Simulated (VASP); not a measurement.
# CaC2 (R-3m) in VASP: single point with r2SCAN

Aim: the single point of CaC2 with r2SCAN.

Everything below comes from runs of VASP 6.6.1. Logs are shortened: lines on timing, memory, paths and dates and some standing lists are left out, and cuts for length are marked.

### 1 The cell of the first run

Symmetry: R-3m, No. 166, trigonal system. Conventional cell: a = 3.977 Å, b = 3.977 Å, c = 11.570 Å, α = 90.00°, β = 90.00°, γ = 120.00°. Ca (site symmetry -3m) has 12 C at 2.64 to 3.43 Å within 3.5 Å. C (site symmetry 3m) has 1 C at 1.24 Å within 1.7 Å.

### 2 Single point, r2SCAN (biaxial strain in the a-b plane: +3.0 %)

POSCAR

```
CaC2
1.0
    3.9773068553      0.0000000000      0.0000000000
   -1.9886534276      3.4444487753      0.0000000000
    0.0000000000      0.0000000000     11.5698242466
Ca C
3 6
Direct
    0.0000000000      0.0000000000      0.0000000000
    0.6666666667      0.3333333333      0.3333333333
    0.3333333333      0.6666666667      0.6666666667
    0.6666666667      0.3333333333      0.8867794580
    0.6666666667      0.3333333333      0.7798872087
    0.3333333333      0.6666666667      0.2201127913
    0.3333333333      0.6666666667      0.1132205420
    0.0000000000      0.0000000000      0.5534461247
    0.0000000000      0.0000000000      0.4465538753
```

INCAR.step1

```
SYSTEM = CaC2
  PREC = Accurate
  ENCUT = 520
  ISMEAR = 0
  SIGMA = 0.02
  LREAL = .False.
  LASPH = .True.
  NELM = 80
  NBANDS = 37
  GGA = PE
  ALGO = Normal
  EDIFF = 1E-4
  LWAVE = .True.
  LCHARG = .False.
```

INCAR.step2

```
SYSTEM = CaC2
  PREC = Accurate
  ENCUT = 520
  EDIFF = 1E-7
  ISMEAR = 0
  SIGMA = 0.02
  LREAL = .False.
  LASPH = .True.
  NELM = 80
  ALGO = Normal
  ISIF = 2
  LWAVE = .False.
  LCHARG = .False.
  METAGGA = R2SCAN
  LMIXTAU = .True.
  NBANDS = 37
  ISTART = 1
```

KPOINTS

```
regular mesh
0
Gamma
  9 9 2
  0 0 0
```

Potentials or basis: VASP PAW PBE potentials, release 64 (Ca_sv, C).

Run with:

```sh
$ cat potpaw_PBE.64/Ca_sv/POTCAR potpaw_PBE.64/C/POTCAR > POTCAR
$ cp INCAR.step1 INCAR
$ mpirun -np 1 vasp_std > vasp.out
$ cp INCAR.step2 INCAR
$ mpirun -np 1 vasp_std > vasp.out
```

OUTCAR:

```text
SYSTEM = CaC2
   PREC = Accurate
   ENCUT = 520
   EDIFF = 1E-7
   ISMEAR = 0
   LREAL = .False.
   LASPH = .True.
   NELM = 80
   ISIF = 2
   METAGGA = R2SCAN
   ISTART = 1

 ion  position               nearest neighbor table
   1  0.000  0.000  0.000-
   2  0.667  0.333  0.333-
   3  0.333  0.667  0.667-
   4  0.667  0.333  0.887-   5 1.24
   5  0.667  0.333  0.780-   4 1.24
   6  0.333  0.667  0.220-   7 1.24
   7  0.333  0.667  0.113-   6 1.24
   8  0.000  0.000  0.553-   9 1.24
   9  0.000  0.000  0.447-   8 1.24

  LATTYP: Found a hexagonal cell.
 ALAT       =     3.9773068553
 C/A-ratio  =     2.9089594209

  Lattice vectors:

 A1 = (   3.9773068553,   0.0000000000,   0.0000000000)
 A2 = (  -1.9886534276,   3.4444487753,   0.0000000000)
 A3 = (   0.0000000000,   0.0000000000,  11.5698242466)

Analysis of symmetry for initial positions (statically):
=====================================================================
 Subroutine PRICEL returns following result:

  LATTYP: Found a trigonal (rhomboedric) cell.
 ALAT       =     4.4884758925
 COS(alpha) =     0.6073998982

  Lattice vectors:

 A1 = (   0.0000000002,  -2.2962991836,   3.8566080818)
 A2 = (   1.9886534273,   1.1481495920,   3.8566080830)
 A3 = (  -1.9886534274,   1.1481495917,   3.8566080818)

   3 primitive cells build up your supercell.

 Routine SETGRP: Setting up the symmetry group for a
 hexagonal supercell.

 Subroutine GETGRP returns: Found 12 space group operations
 (whereof 12 operations were pure point group operations)
 out of a pool of 24 trial point group operations.

The static configuration has the point symmetry D_3d.

Analysis of symmetry for dynamics (positions and initial velocities):
=====================================================================
 Subroutine PRICEL returns following result:

  LATTYP: Found a trigonal (rhomboedric) cell.
 ALAT       =     4.4884758925
 COS(alpha) =     0.6073998982

  Lattice vectors:

 A1 = (   0.0000000002,  -2.2962991836,   3.8566080818)
 A2 = (   1.9886534273,   1.1481495920,   3.8566080830)
 A3 = (  -1.9886534274,   1.1481495917,   3.8566080818)

   3 primitive cells build up your supercell.

 Routine SETGRP: Setting up the symmetry group for a
 hexagonal supercell.

 Subroutine GETGRP returns: Found 12 space group operations
 (whereof 12 operations were pure point group operations)
 out of a pool of 24 trial point group operations.

The dynamic configuration has the point symmetry D_3d.

 Subroutine INISYM returns: Found 12 space group operations
 (whereof 12 operations are pure point group operations),
 and found     3 'primitive' translations

----------------------------------------------------------------------------------------

                                     Primitive cell

  volume of cell :      52.8341

  direct lattice vectors                    reciprocal lattice vectors
     0.000000000 -2.296299184  3.856608082    -0.000000000 -0.290322216  0.086431736
     1.988653427  1.148149592  3.856608083     0.251426414  0.145161108  0.086431736
    -1.988653427  1.148149592  3.856608082    -0.251426414  0.145161108  0.086431736

  length of vectors
     4.488475892  4.488475893  4.488475892     0.302914896  0.302914896  0.302914896

  position of ions in fractional coordinates (direct lattice)
     0.000000000  0.000000000  0.000000000
     0.553446125  0.553446125  0.553446125
     0.446553875  0.446553875  0.446553875

  ion indices of the primitive-cell ions
   primitive index   ion index
                 1           1
                 2           8
                 3           9

----------------------------------------------------------------------------------------

 KPOINTS: regular mesh

Automatic generation of k-mesh.
 Grid dimensions read from file:
 generate k-points for:    9    9    2

 Generating k-lattice:

  Cartesian coordinates                     Fractional coordinates (reciprocal lattice)
     0.027936268  0.016129012  0.000000000     0.111111111  0.000000000  0.000000000
     0.000000000  0.032258024  0.000000000     0.000000000  0.111111111  0.000000000
     0.000000000  0.000000000  0.043215868     0.000000000  0.000000000  0.500000000

  Length of vectors
     0.032258024  0.032258024  0.043215868

  Shift w.r.t. Gamma in fractional coordinates (k-lattice)
     0.000000000  0.000000000  0.000000000

 Subroutine IBZKPT returns following result:
 ===========================================

 Found     24 irreducible k-points:

 Following reciprocal coordinates:
            Coordinates               Weight
  0.000000  0.000000  0.000000      1.000000
  0.111111 -0.000000  0.000000      6.000000
  0.222222 -0.000000  0.000000      6.000000
  0.333333 -0.000000  0.000000      6.000000
  0.444444 -0.000000  0.000000      6.000000
  0.111111  0.111111  0.000000      6.000000
[... 16 lines left out ...]
  0.333333  0.222222  0.500000     12.000000
  0.333333  0.333333  0.500000      2.000000
   k-points           NKPTS =     24   k-points in BZ     NKDIM =     24   number of bands    NBANDS=     37
   number of dos      NEDOS =    301   number of ions     NIONS =      9
   total plane-waves  NPLWV =  81000
   dimension x,y,z NGX =    30 NGY =   30 NGZ =   90
   dimension x,y,z NGXF=    60 NGYF=   60 NGZF=  180
   ions per type =               3   6
   NGX,Y,Z   is equivalent  to a cutoff of  12.54, 12.54, 12.93 a.u.
   NGXF,Y,Z  is equivalent  to a cutoff of  25.08, 25.08, 25.86 a.u.
 SYSTEM =  CaC2
   PREC   = accura    normal or accurate (medium, high low for compatibility)
   ISTART =      1    job   : 0-new  1-cont  2-samecut
   ICHARG =      0    charge: 1-file 2-atom 10-const
   ISPIN  =      1    spin polarized calculation?
   LNONCOLLINEAR =      F non collinear calculations
   LSORBIT =      F    spin-orbit coupling
   LASPH  =      T    aspherical Exc in radial PAW
   ENCUT  =  520.0 eV  38.22 Ry    6.18 a.u.   7.40  7.40 21.51*2*pi/ulx,y,z
   NELM   =     80;   NELMIN=  2; NELMDL=  0     # of ELM steps
   EDIFF  = 0.1E-06   stopping-criterion for ELM
   LREAL  =      F    real-space projection
   EDIFFG = 0.1E-05   stopping-criterion for IOM
   NSW    =      0    number of steps for IOM
   IBRION =     -1    ionic relax: 0-MD 1-quasi-New 2-CG
   NFREE  =      0    steps in history (QN), initial steepest desc. (CG)
   ISIF   =      2    stress and relaxation
   ISYM   =      2    0-nonsym 1-usesym 2-fastsym
   POTIM  = 0.5000    time-step for ionic-motion
   TEBEG  =    0.0;   TEEND  =   0.0 temperature during run
   PSTRESS=    0.0 pullay stress
   NELECT =      54.0000    total number of electrons
   NUPDOWN=      -1.0000    fix difference up-down
   EMIN   =  10.00;   EMAX   =-10.00  energy-range for DOS
   EFERMI =   0.00;   METHOD = LEGACY
   ISMEAR =     0;   SIGMA  =   0.02  broadening in eV -4-tet -1-fermi 0-gaus
   EFERMI_NEDOS =   21; number of points for ismear=-14 and -15
   IALGO  =     38    algorithm
   IMIX   =      4    mixing-type and parameters
     AMIX     =   0.40;   BMIX     =  1.00
     AMIX_MAG =   1.60;   BMIX_MAG =  1.00
  volume/ion in A,a.u.               =      17.61       118.85
  Fermi-wavevector in a.u.,A,eV,Ry     =   1.143390  2.160693 17.787436  1.307340
  Thomas-Fermi vector in A             =   2.280085
   LORBIT       =      0    0 simple, 1 ext, 2 COOP (PROOUT), +10 PAW based schemes
   METAGGA = R2SCAN    functional components
   LHFCALC =     F    Hartree Fock is set to
   AEXX    =    0.0000 exact exchange contribution
   IVDW    =     0    specifies the selected vdW correction
   LEPSILON=     F    determine dielectric tensor
   LRPA    =     F    only Hartree local field effects (RPA)
 non-spin polarized calculation
 Gauss-broadening in eV      SIGMA  =   0.02
  energy-cutoff  :      520.00
  volume of cell :      158.50
 maximum number of plane-waves:      4340
 NGX is ok and might be reduce to    30
   NGX = 15   NGY = 15   NGZ = 43

 number of electron      54.0000009 magnetization

 Free energy of the ion-electron system (eV)
  ---------------------------------------------------
  ext. energy  EPLUGINS =         0.00000000
  ---------------------------------------------------
  free energy    TOTEN  =       -81.44835595 eV

  energy without entropy =      -81.44835595  energy(sigma->0) =      -81.44835595

 E-fermi :   0.9562     XC(G=0):  -9.4084

 val. band max:        0.7707556273   @ k =   0.0000   0.0000   0.5000
 cond. band min:       4.0019059850   @ k =   0.4444  -0.0000   0.0000
 fundamental gap:      3.2311503577
 Fermi energy:         0.9561987178

 k-point     1 :       0.0000    0.0000    0.0000
  band No.  band energies     occupation
      1     -40.1162      2.00000
      2     -40.1146      2.00000
      3     -40.1146      2.00000
      4     -20.3450      2.00000
      5     -20.3450      2.00000
      6     -20.2996      2.00000
[... 29 lines left out ...]
     36       6.1796      0.00000
     37       6.6410      0.00000

 k-point     2 :       0.1111   -0.0000    0.0000
  band No.  band energies     occupation
      1     -40.1152      2.00000
      2     -40.1136      2.00000
      3     -40.1136      2.00000
      4     -20.3407      2.00000
      5     -20.3407      2.00000
      6     -20.2982      2.00000
[... 29 lines left out ...]
     36       6.2976      0.00000
     37       6.6471      0.00000

 k-point     3 :       0.2222   -0.0000    0.0000
  band No.  band energies     occupation
      1     -40.1125      2.00000
      2     -40.1113      2.00000
      3     -40.1112      2.00000
      4     -20.3299      2.00000
      5     -20.3297      2.00000
      6     -20.2952      2.00000
[... 29 lines left out ...]
     36       6.5096      0.00000
     37       6.9361      0.00000
[... 761 lines left out ...]
 k-point    23 :       0.3333    0.2222    0.5000
  band No.  band energies     occupation
      1     -40.1064      2.00000
      2     -40.1062      2.00000
      3     -40.1060      2.00000
      4     -20.3036      2.00000
      5     -20.3007      2.00000
      6     -20.2987      2.00000
[... 29 lines left out ...]
     36       7.1077      0.00000
     37       7.2922      0.00000

 k-point    24 :       0.3333    0.3333    0.5000
  band No.  band energies     occupation
      1     -40.1057      2.00000
      2     -40.1057      2.00000
      3     -40.1057      2.00000
      4     -20.2982      2.00000
      5     -20.2982      2.00000
      6     -20.2982      2.00000
[... 29 lines left out ...]
     36       6.9882      0.00000
     37       7.6285      0.00000

------------------------ aborting loop because EDIFF is reached ----------------------------------------

  FORCE on cell =-STRESS in cart. coord.  units (eV):
  Direction    XX          YY          ZZ          XY          YZ          ZX
  --------------------------------------------------------------------------------------
  -------------------------------------------------------------------------------------
  Total       -2.9821464     -2.9821464      4.1321212     -0.0000000      0.0000000      0.0000000
  in kB      -30.1442127    -30.1442127     41.7684192     -0.0000000      0.0000000      0.0000000
  external PRESSURE =      -6.1733354 kB  Pullay stress =       0.0000000 kB

 VOLUME and BASIS-vectors are now :
 -----------------------------------------------------------------------------
  energy-cutoff  :      520.00
  volume of cell :      158.50
      direct lattice vectors                 reciprocal lattice vectors
     3.977306855  0.000000000  0.000000000     0.251426414  0.145161108  0.000000000
    -1.988653428  3.444448775  0.000000000     0.000000000  0.290322216  0.000000000
     0.000000000  0.000000000 11.569824247     0.000000000  0.000000000  0.086431736

 POSITION                                       TOTAL-FORCE (eV/Angst)
 -----------------------------------------------------------------------------------
      0.00000      0.00000      0.00000         0.000000     -0.000000      0.000000
      1.98865      1.14815      3.85661        -0.000000     -0.000000      0.000000
     -0.00000      2.29630      7.71322        -0.000000     -0.000000      0.000000
      1.98865      1.14815     10.25988        -0.000000      0.000000      1.153270
      1.98865      1.14815      9.02316         0.000000     -0.000000     -1.153270
     -0.00000      2.29630      2.54667        -0.000000      0.000000      1.153270
     -0.00000      2.29630      1.30994         0.000000     -0.000000     -1.153270
      0.00000      0.00000      6.40327        -0.000000      0.000000      1.153270
      0.00000      0.00000      5.16655         0.000000     -0.000000     -1.153270
 -----------------------------------------------------------------------------------
    total drift:                                0.000000     -0.000000      0.000000

  FREE ENERGIE OF THE ION-ELECTRON SYSTEM (eV)
  ---------------------------------------------------
  free  energy   TOTEN  =       -81.4483559464 eV

  energy  without entropy=      -81.4483559464  energy(sigma->0) =      -81.44835595
```

Wall time 8.5 min (1 thread of Intel Xeon Platinum 8488C (Sapphire Rapids), shared host); peak memory 0.36 GiB.

Results:

```
Free energy            : -81.4484 eV
Pressure               : -0.6 GPa
Largest force          : 1.153 eV/Å
Band gap on the k mesh : 3.23 eV
```

Forces on the atoms (eV/Å):
```
Ca   0.000  0.000  0.000
Ca   0.000  0.000  0.000
Ca   0.000  0.000  0.000
C    0.000  0.000  1.153
C    0.000  0.000 -1.153
C    0.000  0.000  1.153
C    0.000  0.000 -1.153
C    0.000  0.000  1.153
C    0.000  0.000 -1.153
```

Levels at points of the mesh, in eV from the valence-band top:
```
           k point  band 25  band 26  band 27  band 28  band 29  band 30
(0.00, 0.00, 0.00)    -0.99    -0.46    -0.46     3.48     3.48     4.60
(0.00, 0.00, 0.50)    -1.20    -1.20     0.00     4.05     4.05     4.05
```

Caveat: the cell differs from its parent crystal (biaxial strain in the a-b plane: +3.0 %); the PAW data sets were made with another functional, which shifts forces and pressure a little.
